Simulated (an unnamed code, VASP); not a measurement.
# Cross-check of FeS2 (Marcasite) between VASP and the unnamed code, part 2 of 2

One calculation is typed for both programs; each brings its own data sets. How far apart do they land? The cell is taken from a series of runs on this material, whose earlier steps may have relaxed, scaled, displaced or heated it; both programs get it as it stands.

VASP 6.6.1 and the unnamed code.

So far: The structure; VASP: single point, PBE0.

## Step 3: unnamed code: single point, PBE0

Level of this step: the unnamed code beside VASP: Kohn-Sham DFT, plane waves, PBE0 (unnamed code).

The unnamed code runs on its default PAW (the set named soft_2) files.

The same cell, functional and mesh now go to the unnamed code, which takes its cutoff from its data sets.

File input.yaml:

```yaml
crystal:
  lattice:
    - [4.44, 0.0, 0.0]
    - [0.0, 5.39, 0.0]
    - [0.0, 0.0, 3.37]
  atoms:
    - { symbol: Fe, position: [0.0, 0.0, 0.0] }
    - { symbol: Fe, position: [0.5, 0.5, 0.5] }
    - { symbol: S, position: [0.203, 0.375, 0.0] }
    - { symbol: S, position: [0.297, 0.875, 0.5] }
    - { symbol: S, position: [0.797, 0.625, 0.0] }
    - { symbol: S, position: [0.703, 0.125, 0.5] }
kpoints:
  mp_grid: { grid: [4, 4, 4] }
  band_path:
    path:
      - [0.0, 0.0, 0.0]
      - [0.5, 0.0, 0.0]
      - [0.5, 0.5, 0.0]
      - [0.0, 0.5, 0.0]
      - [0.0, 0.0, 0.5]
      - [0.5, 0.0, 0.5]
      - [0.5, 0.5, 0.5]
      - [0.0, 0.5, 0.5]
      - [0.4, 0.0, 0.0]
      - [0.0, 0.5, 0.35]
    npoints: 1
hamiltonian:
  xc: pbe0
scf:
  occupations: { method: fixed }
  n_extra_bands: 6
output:
  eigenvalues: true
  write_density: true
  write_potential: true
  elf: true
  volumetric_format: npy
```

On the command line:

```console
$ dft run input.yaml --threads 3 --pin off --max-ram 92160MiB --backend cuda --devices 1 --max-vram 13GiB --events-out ev --progress --plain --runs-dir out
```

Numbers of over 12 decimals in the logs are rounded to 6 here.

Log:

```text
scf.n_extra_bands = 6 over 28 filled bands (N_el = 56.0): the run solves 34 bands
GPUs: using 1 of 1 available (devices: 1).
Engine: dft, x86_64-unknown-linux-gnu
Pseudopotentials: kind: paw
Pseudopotential: Fe, paw, valence charge 16, recommended cutoff 420 eV (normal), Fe.paw
Pseudopotential: S, paw, valence charge 6, recommended cutoff 420 eV (normal), S.paw
Functional definition: PBE0
  parameter a = 0.25
  parameter kappa = 0.804
  parameter beta = 0.066725
  exchange = (1 - a)*pbe_x(kappa = kappa, mu = beta*pi^2/3) + a*exact_x
  correlation = pbe_c(beta = beta)
davidson cushion auto → on  (no smearing: the cushion is to keep the highest requested band from converging to the state above it; pin scf.eigensolver.cushion to override)
device memory: the entry about to start is reckoned to put 1.1 GiB on a device that reports 44.8 GiB free (of which the cap on the GPU budget leaves the run 13.0 GiB)
GPU FFT provider: cuFFT
GPU libraries: cuBLAS 13.8.2, cuFFT 12.4.0, cuSOLVER 12.3.4
Crystal: 6 atoms, lattice volume = 80.649 Å³
Basis set: ecut = 420 eV, 1587 PW (Γ)
Bands: 34, of which v1, the nominal top of the filled ones, is band 28 counted from 1 (27 counted from 0)
Symmetry: 8 space group operations
Space group: Pnnm (ITA 58), of the structure as read, at distance tolerance 4.3e-5 Å
k-points: 27 of 64
Non-local potential: Fe, projectors of the file, l = 0: 3, l = 1: 2, l = 2: 3, l = 3: 1
Non-local potential: S, projectors of the file, l = 0: 2, l = 1: 2, l = 2: 2
PAW form: soft (Blöchl's): semilocal exchange-correlation on the pseudo side does not see the compensation charge
PAW frozen core: Fe, regenerated for the run's functional, and the local potential with it (the file was generated under x = pbe(κ = 0.804, μ = 0.219515), c = pbe(β = 0.066725))
PAW frozen core: S, regenerated for the run's functional, and the local potential with it (the file was generated under x = pbe(κ = 0.804, μ = 0.219515), c = pbe(β = 0.066725))
PAW one-centre angular grid: Fe, 590 points (default); XC on 64 Gauss nodes
PAW one-centre angular grid: S, 110 points (default); XC on 64 Gauss nodes
Initial density: superposition of atomic densities (neutral atoms: chi_scale 0, normalization atom), corrected by the library's trained network
Initial wavefunctions: pseudopotential atomic-orbital guess
GPU buffer pool allocated for 28800 grid points (all kernels)
GPU transforms: local potential and band sums: pruned to the plane-wave sphere, on 30×40×24
Functional: x = pbe(κ = 0.804, μ = 0.219515), c = pbe(β = 0.066725), warm-up for x = 0.75 pbe(κ = 0.804, μ = 0.219515) + 0.25 exact, c = pbe(β = 0.066725)
SCF iter   1: F=—  HF=-12572.404620 eV  |F-HF|=—  |Δ(HF+E_count)|=         —  Δρ=6.55e-3  dr2=1.25e-2  ethr=1.77e-3  ⟨swp⟩=5.8  Hψ=4323  notcnv=0
preconditioner: auto → none  [insulator: Δε(μ)=0.921 eV  Ē_g=7.497 eV  n_scr=20 (ndim 8)  ℏωp=26.2 eV  f_vac=0.000]
SCF iter   2: F=—  HF=-12572.411755 eV  |F-HF|=—  |Δ(HF+E_count)|=   7.14e-3  Δρ=9.10e-3  dr2=5.83e-2  ethr=2.24e-5  ⟨swp⟩=5.0  Hψ=3305  notcnv=0
SCF iter   3: F=—  HF=-12572.415224 eV  |F-HF|=—  |Δ(HF+E_count)|=   3.47e-3  Δρ=1.08e-2  dr2=9.31e-2  ethr=2.24e-5  ⟨swp⟩=4.6  Hψ=3105  notcnv=0
SCF iter   4: F=—  HF=-12572.406286 eV  |F-HF|=—  |Δ(HF+E_count)|=   8.94e-3  Δρ=2.24e-3  dr2=2.85e-3  ethr=2.24e-5  ⟨swp⟩=3.4  Hψ=2336  notcnv=0
iter 5 solved again at ethr=2.26e-8 eV; its pass at ethr=5.10e-6 eV (dr2=1.27e-5 eV) is discarded
SCF iter   5: F=-12572.406288 eV  HF=-12572.406305 eV  |F-HF|=1.72e-5  |Δ(HF+E_count)|=   1.92e-5  Δρ=1.90e-4  dr2=2.69e-5  ethr=2.26e-8  ⟨swp⟩=5.0  Hψ=5889  notcnv=0
eigensolver tolerance schedule calibrated: the retry pair's looser diagonalisation under-reported the residual by θ = 0.53 (0.22/decade); ethr = c·dr2/N_el runs at the constant in force after the calibration composes with the one it found (an armed cap, an earlier calibration), c = 2.0e-2
SCF 1 stopped early in 5 iterations: F = -12572.406288 eV  dr2 = 2.69e-5
  greatest PAW one-centre occupation: 1.000 electrons in one spin orbital (limit 2), on the Fe atom at site 1 (counted from 0), in its partial waves of l = 0
device memory: the entry about to start is reckoned to put 1.5 GiB (of the 1.6 GiB reckoned in all, the device holds 0.1 GiB already) on a device that reports 44.7 GiB free (of which the cap on the GPU budget leaves the run 12.9 GiB)
GPU FFT provider: cuFFT
GPU libraries: cuBLAS 13.8.2, cuFFT 12.4.0, cuSOLVER 12.3.4
Initial density: handed on by an earlier stage of this run
Initial wavefunctions: those handed on with the density
GPU buffer pool allocated for 28800 grid points (all kernels)
GPU transforms: local potential and band sums: pruned to the plane-wave sphere, on 30×40×24
Functional: x = 0.75 pbe(κ = 0.804, μ = 0.219515) + 0.25 exact, c = pbe(β = 0.066725)
[...]
SCF iter   4: F=—  HF=-12571.295500 eV  |F-HF|=—  |Δ(HF+E_count)|=   2.39e-2  Δρ=1.32e-3  dr2=1.10e-1  ethr=4.80e-7  ⟨swp⟩=6.6  Hψ=4522  notcnv=0
[...]
SCF 2 stopped early in 8 iterations: F = -12571.729083 eV  dr2 = 1.20e-4
  greatest PAW one-centre occupation: 1.001 electrons in one spin orbital (limit 2), on the Fe atom at site 1 (counted from 0), in its partial waves of l = 1
hybrid outer 1: dexx = +7.600e-1 eV, tail = 1.50e-3 eV
GPU FFT provider: cuFFT
GPU libraries: cuBLAS 13.8.2, cuFFT 12.4.0, cuSOLVER 12.3.4
GPU buffer pool allocated for 28800 grid points (all kernels)
GPU transforms: local potential and band sums: pruned to the plane-wave sphere, on 30×40×24
Exchange kernel: α = 0.2500, full range, Wigner–Seitz truncation, v(0) = 10054.3488 eV·Å³, q-mesh 4×4×4, nearest image of the exchange supercell L = 13.48 Å, pair-density grid 24×30×20, without the augmentation charges, whose exchange is taken in its separable form by FFT convolution over the k-point mesh (sized by the pseudopotential files, 30×40×24 at the most), smooth part of the exact exchange by density-matrix convolution in up to 2.85 GiB of GPU memory as planned if the GPU has room (build and FFT work areas not counted)
Frozen-core exchange: fock
SCF iter   1: F=—  HF=-12571.732705 eV  |F-HF|=—  |Δ(HF+E_count)|=         —  Δρ=2.41e-4  dr2=3.79e-5  ethr=1.34e-5  ⟨swp⟩=3.0  Hψ=2325  notcnv=0
preconditioner: auto → none  [insulator: Δε(μ)=3.001 eV  Ē_g=10.275 eV  n_scr=20 (ndim 8)  ℏωp=26.2 eV  f_vac=0.000]
SCF iter   2: F=—  HF=-12571.732743 eV  |F-HF|=—  |Δ(HF+E_count)|=   3.74e-5  Δρ=2.23e-4  dr2=2.50e-5  ethr=5.30e-8  ⟨swp⟩=4.2  Hψ=3198  notcnv=0
SCF iter   3: F=—  HF=-12571.732742 eV  |F-HF|=—  |Δ(HF+E_count)|=   4.87e-7  Δρ=1.20e-4  dr2=6.75e-6  ethr=4.15e-8  ⟨swp⟩=3.0  Hψ=2319  notcnv=0
SCF iter   4: F=—  HF=-12571.732742 eV  |F-HF|=—  |Δ(HF+E_count)|=   3.12e-7  Δρ=6.80e-5  dr2=2.84e-6  ethr=1.09e-8  ⟨swp⟩=3.2  Hψ=2364  notcnv=0
iter 5 solved again at ethr=1.18e-10 eV; its pass at ethr=4.97e-9 eV (dr2=6.60e-8 eV) is discarded
SCF iter   5: F=-12571.732742 eV  HF=-12571.732742 eV  |F-HF|=3.50e-8  |Δ(HF+E_count)|=   2.93e-7  Δρ=1.92e-5  dr2=7.18e-8  ethr=1.18e-10  ⟨swp⟩=4.0  Hψ=4563  notcnv=0
eigensolver tolerance schedule: the retry pair's looser diagonalisation over-reported the residual by 0.10 of it (diagonalisation noise at 0.10 of the residual, at the tolerance the schedule requests for it); recorded, not acted on — ethr = c·dr2/N_el stays at c = 1.0e-1
SCF 3 converged in 5 iterations: F = -12571.732742 eV  dr2 = 7.18e-8
hybrid outer 2: dexx = +4.349e-5 eV, tail = 1.74e-6 eV, Δε = 1.10e-2 eV (about 4.92e-4 eV left of the loop's levels)
GPU FFT provider: cuFFT
GPU libraries: cuBLAS 13.8.2, cuFFT 12.4.0, cuSOLVER 12.3.4
GPU buffer pool allocated for 28800 grid points (all kernels)
GPU transforms: local potential and band sums: pruned to the plane-wave sphere, on 30×40×24
Exchange kernel: α = 0.2500, full range, Wigner–Seitz truncation, v(0) = 10054.3488 eV·Å³, q-mesh 4×4×4, nearest image of the exchange supercell L = 13.48 Å, pair-density grid 24×30×20, without the augmentation charges, whose exchange is taken in its separable form by FFT convolution over the k-point mesh (sized by the pseudopotential files, 30×40×24 at the most), smooth part of the exact exchange by density-matrix convolution in up to 2.85 GiB of GPU memory as planned if the GPU has room (build and FFT work areas not counted)
Frozen-core exchange: fock
SCF iter   1: F=—  HF=-12571.732749 eV  |F-HF|=—  |Δ(HF+E_count)|=         —  Δρ=3.08e-5  dr2=2.41e-7  ethr=1.56e-8  ⟨swp⟩=2.0  Hψ=2026  notcnv=0
preconditioner: auto → none  [insulator: Δε(μ)=3.000 eV  Ē_g=10.276 eV  n_scr=20 (ndim 8)  ℏωp=26.2 eV  f_vac=0.000]
SCF iter   2: F=—  HF=-12571.732749 eV  |F-HF|=—  |Δ(HF+E_count)|=   1.67e-7  Δρ=2.93e-5  dr2=3.93e-7  ethr=3.43e-10  ⟨swp⟩=4.0  Hψ=2864  notcnv=0
SCF iter   3: F=—  HF=-12571.732749 eV  |F-HF|=—  |Δ(HF+E_count)|=   4.32e-9  Δρ=2.02e-5  dr2=2.11e-7  ethr=3.43e-10  ⟨swp⟩=4.0  Hψ=2788  notcnv=0
SCF iter   4: F=-12571.732749 eV  HF=-12571.732749 eV  |F-HF|=2.99e-8  |Δ(HF+E_count)|=   4.12e-8  Δρ=6.91e-6  dr2=3.15e-8  ethr=3.43e-10  ⟨swp⟩=2.0  Hψ=2025  notcnv=0
SCF 4 converged in 4 iterations: F = -12571.732749 eV  dr2 = 3.15e-8
hybrid outer 3: dexx = +3.181e-7 eV, tail = 7.68e-8 eV, Δε = 6.62e-4 eV (about 1.79e-4 eV left of the loop's levels)
device memory: the entry about to start is reckoned to put 0.5 GiB on a device that reports 44.4 GiB free (of which the cap on the GPU budget leaves the run 13.0 GiB)
NSCF: frozen V_eff on 10 k-points
hybrid SCF converged: 3 outer / 17 inner (+5 warm-up), last move |dexx| = 3.18e-7 eV, tail = 7.68e-8 eV
Stability not checked: this state was not tested for a lower state beside it, because the functional holds exact exchange (a hybrid, or Hartree-Fock), whose exchange loop this test does not read (fock_operator; see scf.lower_state_search)
Free energy (F): -12571.732749 eV
Frozen-core exchange: fock
Harris-Foulkes:  -12571.732749 eV  (|F-HF|=2.99e-8)
Internal energy: -12571.732749 eV  (E = F + TS)
E sigma→0 (E₀):  -12571.732749 eV
Fermi energy:    11.361400 eV
--- Per-component energies (eV) ---
  E_band       = -625.439800
  E_kinetic    = 1148.262403
  E_local      = -6149.415990  (includes V_loc(G=0)·N_el)
  E_nonlocal   = 543.854301
  E_hartree    = 2628.972007
  E_xc         = -486.636373
  E_vxc        = -512.543129  (∫ρ·V_xc dr)
  E_exx        = -216.890025  (= α·E_x^exact, valence–valence)
  E_paw        = -5059.972420  (= ΣΔE_a)
  E_vpaw       = -479.779839  (= ΣTr[D̂ρ^β])
  E_aug_tail   = 0.001671  (compensation charges beyond the density's cutoff)
  E_ewald      = -4979.142911
  E_core_change = -0.765412  (= ΣΔE_core)
  E_smearing   = -0.000000  (= −TS)
  E_closure    = 0.000000  (closes the sum)
  Σ components = -12571.732749   (vs F -12571.732749, Δ=0.00e0)
--- Band table (eV; the first three rows and the last of 27) ---
  k-point 0: bands = [... 24 lower, 10.1856, 10.1969, 10.2314, 10.9903, 14.5003, 15.3485, 16.2369, 17.1129, ... 2 higher]
  k-point 1: bands = [... 24 lower, 9.9148, 10.0701, 10.8438, 10.8716, 14.7463, 15.3044, 15.6018, 16.6910, ... 2 higher]
  k-point 2: bands = [... 24 lower, 10.0983, 10.0983, 10.2455, 10.2455, 15.1133, 15.1133, 15.7474, 15.7474, ... 2 higher]
  k-point 26: bands = [... 24 lower, 10.2587, 10.2587, 10.4286, 10.4286, 14.9258, 14.9258, 16.2539, 16.2539, ... 2 higher]
```

Elapsed: 23 s, on 1 × NVIDIA H100 80GB HBM3 (shared by up to 6 runs) with 3 threads of AMD EPYC 7R13 (Zen 3), shared host; peak memory 1.4 GiB.

The column dr2 measures how far the density is from self-consistency, as an energy; F and HF (Harris–Foulkes) agree once it is small.

## Step 4: Differences

Known differences besides the potentials themselves: exact exchange at q = 0 is treated differently, which shows on coarse meshes; VASP keeps PBE cores, the unnamed code makes them for the functional; fixed occupations in the unnamed code, narrow Gaussian smearing in VASP; the data sets hold 56 valence electrons in the unnamed code (on its default PAW (the set named soft_2) files) and 40 in VASP; the cutoff is 420 eV in the unnamed code and 400 eV in VASP; VASP takes a coarser grid for exact exchange (PRECFOCK = Fast). Total energies have different zeros and are not compared.

Compared:

| quantity | unnamed code | VASP | difference |
| --- | --- | --- | --- |
| gap on the k mesh (eV) | 3.000 | 3.038 | -0.038 |

A gap on the mesh is an upper bound, since the band edges may lie between its points.

## Step 5: Summary of results

| Property | Result |
| --- | --- |
| difference in gap on the k mesh (single point, PBE0) | -0.038 eV |

What this shows: The difference in gap on the k mesh is -0.038 eV (single point, PBE0), within the 0.08 eV picked in this series as the mark of a large difference. The data sets hold unlike numbers of valence electrons (56 in the unnamed code and 40 in VASP), so part of the differences may come from the potentials. Such differences can come from data sets, numerical settings and the points named under the comparisons, not from the functional's error against experiment.

[Lines on the potential files, build, host, timing and source positions are cut from VASP's logs without a mark.]

[Logs are printed without paths, hosts, clocks, repeated set-up lines and the standing remarks that a program may print on its own settings, such as how far it seeks lower states.]

[Hosts, paths, dates, database ids (printed as entryN), source tags and the programs' standing remarks are cut or masked in the printed files.]

[VASP runs that did not converge can be left out without a line of their own.]
